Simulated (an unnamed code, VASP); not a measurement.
# Cross-check of SnS2 (Berndtite-2T) between VASP and the unnamed code

Aim: how closely do two programs agree when they are given the same cell, functional and k mesh? Of the first pair: The structure shown is the start of the unnamed-code relaxation below; VASP solves that cell, so the two are compared at the walk's first step.

Method: plane waves, with VASP 6.6.1 beside it; PBEsol with D3(BJ), in the unnamed code.

**1. The starting structure**

Symmetry: P-3m1, No. 164, trigonal system. The conventional cell has a = 3.658 Å, b = 3.658 Å, c = 5.696 Å, α = 90.00°, β = 90.00°, γ = 120.00°. Nearest to S lie 3 Sn at 2.58 Å. Nearest to Sn lie 6 S at 2.58 Å. Farther neighbours and most contacts between anions are not listed.

**2. The unnamed code: relaxation, PBEsol with D3(BJ)**

The unnamed code runs on its PAW soft_1 files.

The two programs are compared at the cell with which this relaxation starts, whose forces are those of its first step.

Contents of input.yaml:

```yaml
crystal:
  lattice:
    - [3.6577510836, 0.0, 0.0]
    - [-1.8288755418, 3.1677053591, 0.0]
    - [0.0, 0.0, 5.69644818]
  atoms:
    - { symbol: S, position: [0.3333333333, 0.6666666667, 0.2604404364] }
    - { symbol: S, position: [0.6666666667, 0.3333333333, 0.7395595636] }
    - { symbol: Sn, position: [0.0, 0.0, 0.0] }
kpoints:
  mp_grid: { grid: [12, 12, 8] }
hamiltonian:
  xc: pbesol
  dispersion: d3bj
  pseudopotentials: { kind: paw, paw: { folder: soft_1 }, xc_functional: pbe }
scf:
  occupations: { method: gaussian, width: 0.02 }
output:
  forces: true
  stress: true
  eigenvalues: true
relax:
  adjacent_minimum: "off"
  f_tol: 0.001
  max_steps: 60
  cell: { stress_tol: 0.01, fix: [volume] }
```

Started as:

```
$ dft run input.yaml --threads 4 --pin off --max-ram 10240MiB --backend cpu --events-out ev --progress --plain --runs-dir out
```

Numbers of over 12 decimals in the logs are rounded to 6 here.

Output:

```text
Engine: dft, x86_64-unknown-linux-gnu
Pseudopotentials: kind: paw
Pseudopotential: S, paw, valence charge 6, recommended cutoff 420 eV (normal), soft_1/S.paw
Pseudopotential: Sn, paw, valence charge 14, recommended cutoff 420 eV (normal), soft_1/Sn.paw
Functional definition: PBEsol
  exchange = pbesol_x
  correlation = pbesol_c
Crystal: 3 atoms, lattice volume = 66.003 Å³
Basis set: ecut = 420 eV, 1267 PW (Γ), exchange–correlation on 50×50×80 points (8 copies of the dense FFT grid, shifted against one another)
Bands: 17, of which v1, the nominal top of the filled ones, is band 13 counted from 1 (12 counted from 0)
Symmetry: 12 space group operations
Space group: P-3m1 (ITA 164), of the structure as read, at distance tolerance 4.0e-5 Å
k-points: 131 of 1152
Non-local potential: S, projectors of the file, l = 0: 2, l = 1: 2, l = 2: 1
Non-local potential: Sn, projectors of the file, l = 0: 2, l = 1: 2, l = 2: 2, l = 3: 1
PAW form: soft (Blöchl's): semilocal exchange-correlation on the pseudo side does not see the compensation charge
PAW frozen core: S, regenerated for the run's functional, and the local potential with it (the file was generated under x = pbe(κ = 0.804, μ = 0.219515), c = pbe(β = 0.066725))
PAW frozen core: Sn, regenerated for the run's functional, and the local potential with it (the file was generated under x = pbe(κ = 0.804, μ = 0.219515), c = pbe(β = 0.066725))
PAW one-centre angular grid: S, 110 points (default); XC on 64 Gauss nodes
PAW one-centre angular grid: Sn, 590 points (default); XC on 64 Gauss nodes
Initial density: superposition of atomic densities (chi_scale 0.1, normalization cell, long waves kept (reshape's long-wave potential 0.07 eV rms))
Initial wavefunctions: pseudopotential atomic-orbital guess
Functional: x = pbesol(κ = 0.804, μ = 0.123457), c = pbesol(β = 0.046)
SCF iter   1: F=—  HF=-7721.978230 eV  |F-HF|=—  |Δ(HF+E_count)|=         —  Δρ=3.07e-2  dr2=7.62e-1  ethr=3.10e-3  ⟨swp⟩=7.1  Hψ=13969  notcnv=0
preconditioner: auto → Resta (q_TF=auto, 2.336 Å⁻¹)  ε∞=3.1  [insulator: Δε(μ)=1.158 eV  Ē_g=16.088 eV  σ=0.020 eV  W_gap=1.00  n_scr=22 (ndim 8)  ℏωp=23.3 eV  f_vac=0.001  D(μ)=0.00/eV (n_scr^D=0)  ε∞_Penn≈3.1]
SCF iter   2: F=—  HF=-7721.801206 eV  |F-HF|=—  |Δ(HF+E_count)|=   1.77e-1  Δρ=1.62e-2  dr2=1.66e-1  ethr=2.93e-3  ⟨swp⟩=2.0  Hψ=3792  notcnv=0
SCF iter   3: F=—  HF=-7721.766390 eV  |F-HF|=—  |Δ(HF+E_count)|=   3.48e-2  Δρ=3.15e-3  dr2=5.25e-3  ethr=6.38e-4  ⟨swp⟩=2.1  Hψ=3396  notcnv=0
SCF iter   4: F=—  HF=-7721.767415 eV  |F-HF|=—  |Δ(HF+E_count)|=   1.02e-3  Δρ=6.08e-4  dr2=4.05e-4  ethr=2.02e-5  ⟨swp⟩=2.7  Hψ=4357  notcnv=0
SCF iter   5: F=—  HF=-7721.767406 eV  |F-HF|=—  |Δ(HF+E_count)|=   9.02e-6  Δρ=2.06e-4  dr2=3.98e-5  ethr=1.56e-6  ⟨swp⟩=2.3  Hψ=3895  notcnv=0
SCF iter   6: F=—  HF=-7721.767440 eV  |F-HF|=—  |Δ(HF+E_count)|=   3.34e-5  Δρ=5.21e-5  dr2=3.34e-6  ethr=1.53e-7  ⟨swp⟩=2.0  Hψ=3241  notcnv=0
SCF iter   7: F=-7721.767440 eV  HF=-7721.767440 eV  |F-HF|=8.88e-8  |Δ(HF+E_count)|=   2.99e-7  Δρ=6.90e-6  dr2=4.97e-8  ethr=3.85e-10  ⟨swp⟩=6.0  Hψ=12551  notcnv=0
SCF 1 converged in 7 iterations: F = -7721.767440 eV  dr2 = 4.97e-8
  greatest PAW one-centre occupation: 0.994 electrons in one spin orbital (limit 2), on the Sn atom at site 2 (counted from 0), in its partial waves of l = 2
relax step   1: F+E_penalty+E_count = -7721.76744005 eV  Δ(F+E_penalty+E_count) = +0.000e0 eV  max|allowed force component| = 1.761e-1 eV/Å  Δτ_max = 0.0000 Å  P = -2.277 GPa  Ω = 66.003 Å³  fix = [volume]  reactions: volume -2.277 GPa  (7 SCF iters, dr2 threshold 1.00e-7 eV, accepted)
[...]
relax step   3: F+E_penalty+E_count = -7721.77170360 eV  Δ(F+E_penalty+E_count) = -3.897e-3 eV  max|allowed force component| = 1.421e-3 eV/Å  Δτ_max = 0.0161 Å  P = -1.265 GPa  Ω = 66.003 Å³  energy of the carried Pulay correction = +2.431e-18 eV  fix = [volume]  reactions: volume -1.265 GPa  (5 SCF iters, dr2 threshold 3.00e-7 eV, accepted)
[...]
relax step   4: F+E_penalty+E_count = -7721.77173901 eV  Δ(F+E_penalty+E_count) = -3.541e-5 eV  max|allowed force component| = 1.153e-3 eV/Å  Δτ_max = 0.0009 Å  P = -1.215 GPa  Ω = 66.003 Å³  energy of the carried Pulay correction = +2.431e-18 eV  fix = [volume]  reactions: volume -1.215 GPa  (4 SCF iters, dr2 threshold 1.49e-8 eV, accepted)
[...]
relax step   5: F+E_penalty+E_count = -7721.77174032 eV  Δ(F+E_penalty+E_count) = -1.303e-6 eV  max|allowed force component| = 2.526e-6 eV/Å  Δτ_max = 0.0003 Å  P = -1.199 GPa  Ω = 66.003 Å³  energy of the carried Pulay correction = -1.215e-18 eV  fix = [volume]  reactions: volume -1.199 GPa  (4 SCF iters, dr2 threshold 3.42e-10 eV, accepted)
[...]
relax step   6: F+E_penalty+E_count = -7721.77173981 eV  Δ(F+E_penalty+E_count) = +5.034e-7 eV  max|allowed force component| = 2.080e-5 eV/Å  Δτ_max = 0.0000 Å  P = -1.199 GPa  Ω = 66.003 Å³  fix = [volume]  reactions: volume -1.199 GPa  stress off target by 1.38e-3 GPa on what of the cell is left free  SCF on the basis re-selected at this cell (its energy is not comparable with the rows above)  (7 SCF iters)
basis re-selected at this cell: Δ(F+E_penalty+E_count) = +5.034e-7 eV, ΔP = -0.000 GPa vs the last step (what re-selecting the basis moved, of the pressure what is left beyond the Pulay correction that the steps carried, after the strain that the cell walked since its last selection, with what the two solves' SCF thresholds leave and, on support functions, any second-order correction that the steps lacked; it is no m [...]
SCF converged after 7 iterations
Free energy (F): -7721.771740 eV
Harris-Foulkes:  -7721.771740 eV  (|F-HF|=0.00e0)
Internal energy: -7721.771740 eV  (E = F + TS)
E sigma→0 (E₀):  -7721.771740 eV
Fermi energy:    7.600264 eV
--- Per-component energies (eV) ---
  E_band       = -110.142325
  E_kinetic    = 379.740403
  E_local      = -1680.275441  (includes V_loc(G=0)·N_el)
  E_nonlocal   = 216.907072
  E_hartree    = 782.347579
  E_xc         = -299.986100
  E_vxc        = -244.811986  (∫ρ·V_xc dr)
  E_paw        = -5482.958320  (= ΣΔE_a)
  E_vpaw       = -346.397826  (= ΣTr[D̂ρ^β])
  E_aug_tail   = 0.000292  (compensation charges beyond the density's cutoff)
  E_ewald      = -1637.075400
  E_disp       = -0.880563  (pairwise vdW)
  E_core_change = 0.408738  (= ΣΔE_core)
  E_smearing   = -0.000000  (= −TS)
  E_closure    = 0.000000  (closes the sum)
  Σ components = -7721.771740   (vs F -7721.771740, Δ=0.00e0)
--- Forces (eV/Å), atoms counted from 1 ---
  atom   1  S      0.00000000     0.00000000     0.00002080
  atom   2  S      0.00000000    -0.00000000    -0.00002080
  atom   3  Sn    -0.00000000     0.00000000     0.00000000
  max |Σ_I F_I| component: 1.85e-17 eV/Å
--- Stress (GPa, compression-positive) ---
       -1.200048       0.000000      -0.000000
        0.000000      -1.200048       0.000000
       -0.000000       0.000000      -1.197984
  P = ⅓ Tr σ = -1.1994 GPa (-11.994 kbar)
--- Band table (eV; the first three rows and the last of 131) ---
  k-point 0: bands = [... 9 lower, 6.2283, 6.4712, 6.4712, 6.9998, 8.7015, 10.3732, 12.2484, 12.2484]
  k-point 1: bands = [... 9 lower, 6.2020, 6.5074, 6.5074, 6.6057, 9.0011, 10.3907, 12.1961, 12.1961]
  k-point 2: bands = [... 9 lower, 6.1561, 6.1561, 6.5777, 6.5777, 9.4949, 10.4308, 12.0754, 12.0754]
  k-point 130: bands = [... 9 lower, 2.6416, 3.1457, 6.5989, 6.5989, 9.9582, 12.0437, 12.0437, 13.7900]
--- Relaxed structure (5 steps of the walk, 5 accepted, 1 SCFs on fresh bases) ---
  F+E_penalty+E_count = -7721.77173981 eV   max|allowed force component| = 2.080e-5 eV/Å   (the final SCF, on the basis selected at the relaxed cell)
  cell:  # Å, volume = 66.0029 Å³
    - [3.640852, 0, 2.1765367285387276e-18]
    - [-1.820426, 3.153070, -1.0882683642693584e-18]
    - [3.389658946890222e-18, 0, 5.749452]
  atoms:
    - { symbol: S, position: [0.333333, 0.666667, 0.256400] }
    - { symbol: S, position: [0.666667, 0.333333, 0.743600] }
    - { symbol: Sn, position: [0, 0, -2.09362457455736e-19] }
```

Elapsed: 26 s, on 4 threads of AMD EPYC (Zen 3), shared host; peak memory 0.48 GiB.

**3. VASP: single point, PBEsol with D3(BJ), start cell, pair 1**

The same cell, functional, mesh and smearing now go to VASP, with its own data sets.

Lines of VASP's logs that name or quote its potential files are left out.

Contents of INCAR:

```
SYSTEM = SnS2
PREC = Accurate
ENCUT = 400
EDIFF = 1E-06
NELM = 120
ISMEAR = 0
SIGMA = 0.02
LREAL = .FALSE.
ALGO = Normal
GGA = PS
IVDW = 12
NBANDS = 19
LORBIT = 11
LWAVE = .FALSE.
LCHARG = .FALSE.
ISIF = 2
LASPH = .TRUE.
GGA_COMPAT = .FALSE.
EFERMI = MIDGAP
KPAR = 2
```

Contents of POSCAR:

```
SnS2
1.0
    3.6577510000      0.0000000000      0.0000000000
   -1.8288760000      3.1677050000      0.0000000000
    0.0000000000      0.0000000000      5.6964480000
S Sn
2 1
Direct
    0.3333335297      0.6666668771      0.2604403656
    0.6666669015      0.3333334386      0.7395596344
    0.0000000000      0.0000000000      0.0000000000
```

Contents of KPOINTS:

```
Automatic mesh
0
Gamma
12 12 8
0 0 0
```

PAW data sets: S and Sn_d (PBE family, release 64).

Started as:

```
$ mpirun -np 2 vasp_std
```

Output:

```text
[banner, memory and clock lines left out]
running    2 mpi-ranks, on    1 nodes
 distrk:  each k-point on    1 cores,    2 groups
 distr:  one band on    1 cores,    1 groups

 POSCAR found type information on POSCAR S Sn
 POSCAR found :  2 types and       3 ions
|                                                                             |
|               ----> ADVICE to this user running VASP <----                  |
|                                                                             |
|     You enforced a specific xc type in the INCAR file but a different       |
|     [... a line on the potential file left out ...]
|     I HOPE YOU KNOW WHAT YOU ARE DOING!                                     |
|                                                                             |

 LDA part: xc-table for (Slater+PW92), standard interpolation
 POSCAR, INCAR and KPOINTS ok, starting setup
 FFT: planning ... GRIDC
 FFT: planning ... GRID_SOFT
 FFT: planning ... GRID
 WAVECAR not read
 entering main loop
       N       E                     dE             d eps       ncg     rms          rms(c)
DAV:   1     0.187172978333E+03    0.18717E+03   -0.10856E+04  5088   0.138E+03
DAV:   2     0.563913138257E+01   -0.18153E+03   -0.17569E+03  5513   0.361E+02
DAV:   3    -0.140419580196E+02   -0.19681E+02   -0.19233E+02  6185   0.110E+02
DAV:   4    -0.146802246211E+02   -0.63827E+00   -0.63706E+00  6090   0.211E+01
DAV:   5    -0.146984323031E+02   -0.18208E-01   -0.18205E-01  7088   0.353E+00    0.860E+00
DAV:   6    -0.142888120898E+02    0.40962E+00   -0.83762E-01  7553   0.108E+01    0.598E+00
DAV:   7    -0.142576192447E+02    0.31193E-01   -0.24739E-01  6393   0.351E+00    0.163E+00
DAV:   8    -0.142548412759E+02    0.27780E-02   -0.25038E-02  6638   0.157E+00    0.613E-01
DAV:   9    -0.142547906349E+02    0.50641E-04   -0.20354E-03  5654   0.341E-01    0.144E-01
DAV:  10    -0.142547884806E+02    0.21543E-05   -0.28673E-04  6520   0.107E-01    0.684E-02
DAV:  11    -0.142548082769E+02   -0.19796E-04   -0.34459E-05  5471   0.362E-02    0.132E-02
DAV:  12    -0.142548092597E+02   -0.98281E-06   -0.20072E-06  5325   0.105E-02
   1 F= -.15135922E+02 E0= -.15135922E+02  d E =0.000000E+00
```

OUTCAR, selected parts (step 3):

```text
ion  position               nearest neighbor table
   1  0.333  0.667  0.260-   3 2.58   3 2.58   3 2.58
   2  0.667  0.333  0.740-   3 2.58   3 2.58   3 2.58
   3  0.000  0.000  0.000-   1 2.58   2 2.58   2 2.58   1 2.58   1 2.58   2 2.58

  LATTYP: Found a hexagonal cell.
 ALAT       =     3.6577510000
 C/A-ratio  =     1.5573635275

 Subroutine GETGRP returns: Found 12 space group operations
 (whereof 12 operations were pure point group operations)

The static configuration has the point symmetry D_3d.

 Found    131 irreducible k-points:

   k-points           NKPTS =    131   k-points in BZ     NKDIM =    131   number of bands    NBANDS=     19

   dimension x,y,z NGX =    24 NGY =   24 NGZ =   40
   dimension x,y,z NGXF=    48 NGYF=   48 NGZF=   80

   ENCUT  =  400.0 eV  29.40 Ry    5.42 a.u.   5.96  5.96  9.29*2*pi/ulx,y,z

   NELECT =      26.0000    total number of electrons

 k-points in reciprocal lattice and weights: Automatic mesh
   0.00000000  0.00000000  0.00000000       0.001
   0.08333333  0.00000000  0.00000000       0.005
   0.16666667  0.00000000  0.00000000       0.005
   0.25000000  0.00000000  0.00000000       0.005
   0.33333333  0.00000000  0.00000000       0.005
   0.41666667  0.00000000  0.00000000       0.005
   0.50000000  0.00000000  0.00000000       0.003
   0.08333333  0.08333333  0.00000000       0.005
   0.16666667  0.08333333  0.00000000       0.010
[...]
0.33333333  0.25000000  0.50000000       0.010
   0.33333333  0.33333333  0.50000000       0.002

 average (electrostatic) potential at core
       1 -85.5385       2 -85.5385       3-101.2387

 E-fermi :   5.7084

 k-point     1 :       0.0000    0.0000    0.0000
  band No.  band energies     occupation
    ...
      9       4.3476      2.00000
     10       4.3477      2.00000
     11       4.5515      2.00000
     12       4.5515      2.00000
     13       5.1583      2.00000
     14       6.7180      0.00000
     15       8.4673      0.00000
     16      10.3502      0.00000
     17      10.3502      0.00000
     18      14.0191      0.00000
    ...

 k-point     2 :       0.0833    0.0000    0.0000
  band No.  band energies     occupation
    ...
      9       3.5701      2.00000
     10       4.0097      2.00000
     11       4.2805      2.00000
     12       4.7486      2.00000
     13       5.1720      2.00000
     14       7.2212      0.00000
     15       8.8735      0.00000
     16      10.1116      0.00000
     17      10.4822      0.00000
     18      13.7611      0.00000
    ...

 k-point     3 :       0.1667    0.0000    0.0000
  band No.  band energies     occupation
    ...
      9       2.3888      2.00000
     10       3.5240      2.00000
     11       3.5294      2.00000
     12       4.8636      2.00000
     13       5.0943      2.00000
     14       7.7637      0.00000
     15       9.3088      0.00000
     16      10.2989      0.00000
     17      10.7644      0.00000
     18      12.7200      0.00000
    ...

 Edisp (eV)   -0.88111

  Total      -0.97031    -0.97031    -0.91483     0.00000     0.00000     0.00000
  in kB     -23.55364   -23.55364   -22.20693     0.00000     0.00000     0.00000
  external pressure =      -23.10 kB  Pullay stress =        0.00 kB

  energy-cutoff  :      400.00
  volume of cell :       66.00
      direct lattice vectors                 reciprocal lattice vectors
     3.657751000  0.000000000  0.000000000     0.273392038  0.157843024  0.000000000
    -1.828876000  3.167705000  0.000000000     0.000000000  0.315685962  0.000000000
     0.000000000  0.000000000  5.696448000     0.000000000  0.000000000  0.175547991

 POSITION                                       TOTAL-FORCE (eV/Angst)
 -----------------------------------------------------------------------------------
      0.00000      2.11180      1.48358         0.000000      0.000000     -0.176364
      1.82888      1.05590      4.21286         0.000000      0.000000      0.176364
      0.00000      0.00000      0.00000        -0.000000      0.000000      0.000000
 -----------------------------------------------------------------------------------
    total drift:                               -0.000509     -0.000509     -0.000000

  FREE ENERGIE OF THE ION-ELECTRON SYSTEM (eV)
  ---------------------------------------------------
  free  energy   TOTEN  =       -15.1359221691 eV

  energy  without entropy=      -15.1359221691  energy(sigma->0) =      -15.13592217

 total charge
# of ion       s       p       d       tot
------------------------------------------
    1        1.363   2.304   0.000   3.667
    2        1.363   2.304   0.000   3.667
    3        1.026   1.047  10.142  12.215
--------------------------------------------------
tot          3.752   5.655  10.142  19.549

[... 3 further parts left out ...]
```

The run ends at a pressure of -2.31 GPa, with forces up to 0.18 eV/Å.

**4. Comparison**

Known differences besides the potentials themselves: the cutoff is 420 eV in the unnamed code and 400 eV in VASP; the unnamed code makes its cores anew for this functional, VASP keeps those of its PBE data sets. Total energies have different zeros and are not compared.

Forces (eV/Å; atoms numbered as in POSCAR):

```csv
atom,"unnamed code x, y, z","VASP x, y, z"
S1,"0.000, 0.000, -0.176","0.000, 0.000, -0.176"
S2,"0.000, 0.000, 0.176","0.000, 0.000, 0.176"
Sn3,"0.000, 0.000, 0.000","0.000, 0.000, 0.000"
```

The forces differ by 0.1 meV/Å r.m.s., which is 0.1 % of the r.m.s. force of 0.083 eV/Å (both taken over all components).

**5. The unnamed code: relaxation, PBEsol with D3(BJ)**

This run makes the geometry at which the two programs are then compared.

The structure compared here is the end of the unnamed-code relaxation.

This is the run of step 2 again, met here at its other cell.

**6. VASP: single point, PBEsol with D3(BJ), cell relaxed in part, pair 2**

The same cell, functional, mesh and smearing now go to VASP, with its own data sets.

INCAR: that of step 3 with these lines changed.

```diff
@@ -2,3 +2,3 @@
 PREC = Accurate
-ENCUT = 400
+ENCUT = 500
 EDIFF = 1E-06
```

Contents of POSCAR:

```
SnS2
1.0
    3.6408516506      0.0000000000      0.0000000000
   -1.8204258253      3.1530700208      0.0000000000
    0.0000000000      0.0000000000      5.7494523506
S Sn
2 1
Direct
    0.3333333333      0.6666666667      0.2563995536
    0.6666666667      0.3333333333      0.7436004464
    0.0000000000      0.0000000000      0.0000000000
```

KPOINTS is that of step 3.

Started as:

```
$ mpirun -np 2 vasp_std
```

Output:

```text
[banner, memory and clock lines left out]
running    2 mpi-ranks, on    1 nodes
[...]
[... a notice as in an earlier step ...]

 LDA part: xc-table for (Slater+PW92), standard interpolation
 POSCAR, INCAR and KPOINTS ok, starting setup
[...]
entering main loop
       N       E                     dE             d eps       ncg     rms          rms(c)
DAV:   1     0.205776996931E+03    0.20578E+03   -0.12310E+04  5132   0.160E+03
DAV:   2     0.967086913731E+01   -0.19611E+03   -0.18935E+03  5360   0.405E+02
DAV:   3    -0.138027632195E+02   -0.23474E+02   -0.22768E+02  6095   0.120E+02
DAV:   4    -0.146871563488E+02   -0.88439E+00   -0.88200E+00  6093   0.240E+01
[...]
DAV:  11    -0.142600186462E+02   -0.19932E-04   -0.35014E-05  5473   0.367E-02    0.124E-02
DAV:  12    -0.142600200115E+02   -0.13653E-05   -0.20180E-06  5582   0.106E-02    0.116E-02
DAV:  13    -0.142600208320E+02   -0.82043E-06   -0.14594E-06  4358   0.936E-03
   1 F= -.15140340E+02 E0= -.15140340E+02  d E =0.000000E+00
```

Hardware: 2 MPI ranks of Intel Xeon Platinum 8259CL at 2.50GHz (Skylake/Cascade Lake), shared host.

Parts of OUTCAR (step 6):

```text
 Edisp (eV)   -0.88032

  Total      -0.52898    -0.52898    -0.51556     0.00000     0.00000     0.00000
  in kB     -12.84057   -12.84057   -12.51491     0.00000     0.00000     0.00000
  external pressure =      -12.73 kB  Pullay stress =        0.00 kB

 POSITION                                       TOTAL-FORCE (eV/Angst)
 -----------------------------------------------------------------------------------
     -0.00000      2.10205      1.47416        -0.000000      0.000000     -0.000450
      1.82043      1.05102      4.27530         0.000000     -0.000000      0.000450
      0.00000      0.00000      0.00000        -0.000000      0.000000      0.000000
 -----------------------------------------------------------------------------------
    total drift:                                0.000000     -0.000000     -0.000000

  FREE ENERGIE OF THE ION-ELECTRON SYSTEM (eV)
  ---------------------------------------------------
  free  energy   TOTEN  =       -15.1403397949 eV

  energy  without entropy=      -15.1403397949  energy(sigma->0) =      -15.14033979

[... 1 part as in an earlier step ...]

[... 2 further parts left out ...]
[key lines of the parts left out:]
E-fermi :   5.6898
```

The run ends at a pressure of -1.27 GPa, with forces up to 4.5e-4 eV/Å.

[end of part 1 of 2]

[Lines on the potential files, build, host, timing and source positions are cut from VASP's logs without a mark.]

[Logs are printed without paths, hosts, clocks, repeated set-up lines and the standing remarks that a program may print on its own settings, such as how far it seeks lower states.]

[Hosts, paths, dates, database ids (printed as entryN), source tags and the programs' standing remarks are cut or masked in the printed files.]

[VASP runs that did not converge can be left out without a line of their own.]
